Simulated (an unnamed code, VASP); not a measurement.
# AlRu in two plane-wave programs, part 2 of 2

Aim: how closely do two programs agree when they are given the same cell, functional and k mesh? The cell is taken from a series of runs on this material, whose earlier steps may have relaxed, scaled, displaced or heated it; both programs get it as it stands.

VASP 6.6.1 and the unnamed code.

So far: Starting point; VASP: zone-centre phonons, PBEsol.

## Step 3: unnamed code: zone-centre phonons, PBEsol

Level of this step: the unnamed code beside VASP: Kohn-Sham DFT, plane waves, PBEsol (unnamed code).

The unnamed code runs on its PAW soft_1 files.

The same cell, functional, mesh and smearing now go to the unnamed code, which takes its cutoff from its data sets.

Contents of input.yaml:

```yaml
crystal:
  lattice:
    - [2.9462463833, 0.0, 0.0]
    - [0.0, 2.9462463833, 0.0]
    - [0.0, 0.0, 3.0053620405]
  atoms:
    - { symbol: Al, position: [0.0, 0.0, 0.0] }
    - { symbol: Ru, position: [0.5, 0.5, 0.5] }
kpoints:
  mp_grid: { grid: [16, 16, 16] }
hamiltonian:
  xc: pbesol
  pseudopotentials: { kind: paw, paw: { folder: soft_1 }, xc_functional: pbe }
scf:
  occupations: { method: methfessel_paxton, width: 0.2 }
output:
  eigenvalues: true
phonons:
  method: dfpt
```

Run with:

```console
$ dft run input.yaml --threads 4 --pin off --max-ram 10240MiB --backend cpu --events-out ev --progress --plain --runs-dir out
```

Numbers of over 12 decimals in the logs are rounded to 6 here.

The program printed:

```text
zone centre: on kpoints.mp_grid the ground state, and the responses unless they are solved on pairs of k-points, stand on 729 of the mesh's 4096 k-points, reduced under 8 symmetry operations, with k and −k counted as one. Each operation leaves every solved displacement unchanged or reverses it
Engine: dft, aarch64-unknown-linux-gnu
Pseudopotentials: kind: paw
Pseudopotential: Al, paw, valence charge 3, recommended cutoff 420 eV (normal), soft_1/Al.paw
Pseudopotential: Ru, paw, valence charge 16, recommended cutoff 420 eV (normal), soft_1/Ru.paw
Functional definition: PBEsol
  exchange = pbesol_x
  correlation = pbesol_c
Crystal: 2 atoms, lattice volume = 26.088 Å³
Basis set: ecut = 420 eV, 487 PW (Γ), exchange–correlation on 40×40×48 points (8 copies of the dense FFT grid, shifted against one another)
Bands: 14, of which v1, the nominal top of the filled ones, is band 10 counted from 1 (9 counted from 0)
Symmetry: 16 space group operations
k-points: 729 of 4096 (irreducible under 8 space group operations)
Non-local potential: Al, projectors of the file, l = 0: 2, l = 1: 2, l = 2: 1
Non-local potential: Ru, projectors of the file, l = 0: 3, l = 1: 2, l = 2: 2, l = 3: 1
PAW form: soft (Blöchl's): semilocal exchange-correlation on the pseudo side does not see the compensation charge
PAW frozen core: Al, regenerated for the run's functional, and the local potential with it (the file was generated under x = pbe(κ = 0.804, μ = 0.219515), c = pbe(β = 0.066725))
PAW frozen core: Ru, regenerated for the run's functional, and the local potential with it (the file was generated under x = pbe(κ = 0.804, μ = 0.219515), c = pbe(β = 0.066725))
PAW one-centre angular grid: Al, 110 points (default); XC on 64 Gauss nodes
PAW one-centre angular grid: Ru, 590 points (default); XC on 64 Gauss nodes
Initial density: superposition of atomic densities (chi_scale 0.1, normalization cell, long waves kept (reshape's long-wave potential 0.00 eV rms))
Initial wavefunctions: pseudopotential atomic-orbital guess
Functional: x = pbesol(κ = 0.804, μ = 0.123457), c = pbesol(β = 0.046)
SCF iter   1: F=—  HF=-6343.375320 eV  |F-HF|=—  |Δ(HF+E_count)|=         —  Δρ=1.17e-1  dr2=4.22e0  ethr=3.10e-3  ⟨swp⟩=4.8  Hψ=48783  notcnv=0
preconditioner: auto → none  [metal: Δε(μ)=0.008 eV  Ē_g=8.979 eV  σ=0.200 eV  W_gap=0.03  n_scr=6 (ndim 8)  ℏωp=24.1 eV  f_vac=0.000  D(μ)=1.38/eV (n_scr^D=18)  sad-step TF]
SCF iter   2: F=—  HF=-6342.711887 eV  |F-HF|=—  |Δ(HF+E_count)|=   6.63e-1  S|Δr|=    0.00e0  Δρ=6.97e-2  dr2=1.56e0  ethr=3.10e-3  ⟨swp⟩=2.9  Hψ=23406  notcnv=0  defer=56
SCF iter   3: F=—  HF=-6342.344187 eV  |F-HF|=—  |Δ(HF+E_count)|=   3.68e-1  S|Δr|=    0.00e0  Δρ=3.83e-3  dr2=3.52e-3  ethr=3.10e-3  ⟨swp⟩=2.1  Hψ=17203  notcnv=0  defer=56
SCF iter   4: F=—  HF=-6342.343788 eV  |F-HF|=—  |Δ(HF+E_count)|=   3.98e-4  S|Δr|=    0.00e0  Δρ=4.47e-4  dr2=1.06e-5  ethr=1.85e-5  ⟨swp⟩=1.6  Hψ=17470  notcnv=0  defer=56
SCF iter   5: F=—  HF=-6342.343801 eV  |F-HF|=—  |Δ(HF+E_count)|=   1.22e-5  S|Δr|=    0.00e0  Δρ=1.32e-4  dr2=3.37e-6  ethr=5.59e-8  ⟨swp⟩=2.0  Hψ=17059  notcnv=0  defer=56
SCF iter   6: F=—  HF=-6342.343800 eV  |F-HF|=—  |Δ(HF+E_count)|=   5.40e-7  S|Δr|=    0.00e0  Δρ=2.99e-5  dr2=1.58e-7  ethr=1.77e-8  ⟨swp⟩=2.9  Hψ=17144  notcnv=0  defer=56
SCF iter   7: F=—  HF=-6342.343797 eV  |F-HF|=—  |Δ(HF+E_count)|=   2.94e-6  S|Δr|=    0.00e0  Δρ=5.32e-6  dr2=4.88e-9  ethr=8.29e-10  ⟨swp⟩=2.8  Hψ=17300  notcnv=0  defer=56
SCF iter   8: F=—  HF=-6342.343797 eV  |F-HF|=—  |Δ(HF+E_count)|=   1.67e-9  S|Δr|=    0.00e0  Δρ=4.28e-7  dr2=4.67e-11  ethr=2.57e-11  ⟨swp⟩=2.4  Hψ=14560  notcnv=0  defer=56
SCF iter   9: F=-6342.343797 eV  HF=-6342.343797 eV  |F-HF|=2.73e-12  |Δ(HF+E_count)|=  1.36e-11  S|Δr|=    0.00e0  Δρ=3.24e-8  dr2=1.20e-13  ethr=1.00e-12  ⟨swp⟩=5.5  Hψ=39422  notcnv=0
the search or the solves at the SCF's close seem to have found levels that the self-consistency loop had missed (the run counts 1). By its estimate they hold under 1e-12 electrons; where the run keeps them, the occupations were computed again with them
SCF 1 converged in 9 iterations: F = -6342.343797 eV  dr2 = 1.20e-13
  greatest PAW one-centre occupation: 1.000 electrons in one spin orbital (limit 2), on the Ru atom at site 1 (counted from 0), in its partial waves of l = 0
DFPT response loops at Γ: preconditioner auto → Kerker (q_TF=auto, 2.588 Å⁻¹) (partly filled bands, converged f_vac=0.000); β = 1.00, the filter's whole step (`scf.mixing.beta` (0.50) is not read by the response loops under this deck's `scf.mixing.preconditioner`; to damp them name `kerker` or `kerker_dos`, under which they read `scf.mixing.beta`, and type it under 1.00, their step now; both keys bind the ground state too); Broyden in place of MSR1
SCF converged after 9 iterations
Stability not checked: this state was not tested for a lower state beside it, because cold or Methfessel-Paxton smearing, or corrected tetrahedra, fill the levels in a way that the test cannot read (fill_not_monotonic; see scf.lower_state_search)
Free energy (F): -6342.343797 eV
Harris-Foulkes:  -6342.343797 eV  (|F-HF|=2.73e-12)
Internal energy: -6342.342480 eV  (E = F + TS)
E sigma→0 (E₀):  -6342.343468 eV
Entropy (-TS):   -0.001317 eV (-0.658 meV/atom)
Fermi energy:    16.406163 eV
--- Per-component energies (eV) ---
  E_band       = -115.134270
  E_kinetic    = 489.333547
  E_local      = -1787.986727  (includes V_loc(G=0)·N_el)
  E_nonlocal   = 427.599876
  E_hartree    = 647.880128
  E_xc         = -208.739780
  E_vxc        = -246.768264  (∫ρ·V_xc dr)
  E_paw        = -3898.701127  (= ΣΔE_a)
  E_vpaw       = -293.073622  (= ΣTr[D̂ρ^β])
  E_aug_tail   = 0.000658  (compensation charges beyond the density's cutoff)
  E_ewald      = -2012.001490
  E_core_change = 0.272436  (= ΣΔE_core)
  E_smearing   = -0.001317  (= −TS)
  E_closure    = 0.000000  (closes the sum)
  Σ components = -6342.343797   (vs F -6342.343797, Δ=0.00e0)
--- Band table (eV; the first three rows and the last of 729) ---
  k-point 0: bands = [... 6 lower, 12.6572, 16.5482, 16.5482, 16.6763, 22.1756, 22.7879, 22.7879, 27.4494]
  k-point 1: bands = [... 6 lower, 12.6829, 16.4576, 16.4576, 16.6851, 21.8295, 22.9375, 22.9375, 27.2653]
  k-point 2: bands = [... 6 lower, 12.7573, 16.2168, 16.2168, 16.7102, 21.0315, 23.3546, 23.3546, 26.7762]
  k-point 728: bands = [... 6 lower, 11.6277, 18.0043, 18.1582, 19.1537, 20.4626, 20.5928, 20.5928, 25.1072]
--- Phonons (Γ-DFPT): 4 representative perturbations + reference, on 729 of 4096 k-points (Σ response iterations 12) ---
  k mesh reduced under 8 symmetry operations, with k and −k counted as one. Each operation leaves every solved displacement unchanged or reverses it
  ASR residual: 2.690e-5 → 0.000e0 eV/Å²; symmetrization residual: 2.043e-6 eV/Å²
  ASR residual per site (eV/Å²): 7.07e-6 2.69e-5
  Γ frequencies (cm⁻¹): 0.00 0.00 0.00 326.15 326.15 330.89
  non-analytic LO–TO correction: not included (Born effective charges unavailable; polar crystals: no LO–TO splitting at Γ)
```

Run time: 25 s. Hardware: 4 threads of Arm Neoverse V1, shared host; peak memory 0.95 GiB.

In the SCF lines HF is the Harris–Foulkes energy and dr2 the Hartree energy of the density residual, in eV; the loop may stop once dr2 is under the threshold and the program's other checks hold. Hψ counts applications of the Hamiltonian.

## Step 4: Side by side

Known differences besides the potentials themselves: the data sets hold 19 valence electrons in the unnamed code (on its PAW soft_1 files) and 17 in VASP; the cutoff is 420 eV in the unnamed code and 500 eV in VASP; the unnamed code makes its cores anew for this functional, VASP keeps those of its PBE data sets. Total energies have different zeros and are not compared.

Both answers:

```
                  quantity  unnamed  VASP  difference
optical mode 1 to 2 (cm⁻¹)   326.1  327.8     -0.50 %
     optical mode 3 (cm⁻¹)   330.9  332.6     -0.52 %
```

Modes are paired by rising frequency, not by their patterns, so a pair may set unlike modes beside each other; they are those without the splitting of longitudinal modes.

## Step 5: Summary of results

```yaml
r_m_s_difference_of_the_optical_zone_centre_modes_each_program_s_sorted_by_frequency_zone_centre_phonons_pbesol: 1.7 cm⁻¹
difference_in_optical_mode_3_zone_centre_phonons_pbesol: -0.5 %
```

In words: The r.m.s. difference of the optical zone-centre modes, each program's sorted by frequency is 1.7 cm⁻¹ (zone-centre phonons, PBEsol). The data sets hold unlike numbers of valence electrons (19 in the unnamed code and 17 in VASP), so part of the differences may come from the potentials. Among the rows given in per cent, the largest difference of the zone-centre phonons, PBEsol pair is in optical mode 3, -0.5 %. Such differences can come from data sets, numerical settings and the points named under the comparisons, not from the functional's error against experiment.

[Lines on the potential files, build, host, timing and source positions are cut from VASP's logs without a mark.]

[Logs are printed without paths, hosts, clocks, repeated set-up lines and the standing remarks that a program may print on its own settings, such as how far it seeks lower states.]

[Hosts, paths, dates, database ids (printed as entryN), source tags and the programs' standing remarks are cut or masked in the printed files.]

[VASP runs that did not converge can be left out without a line of their own.]
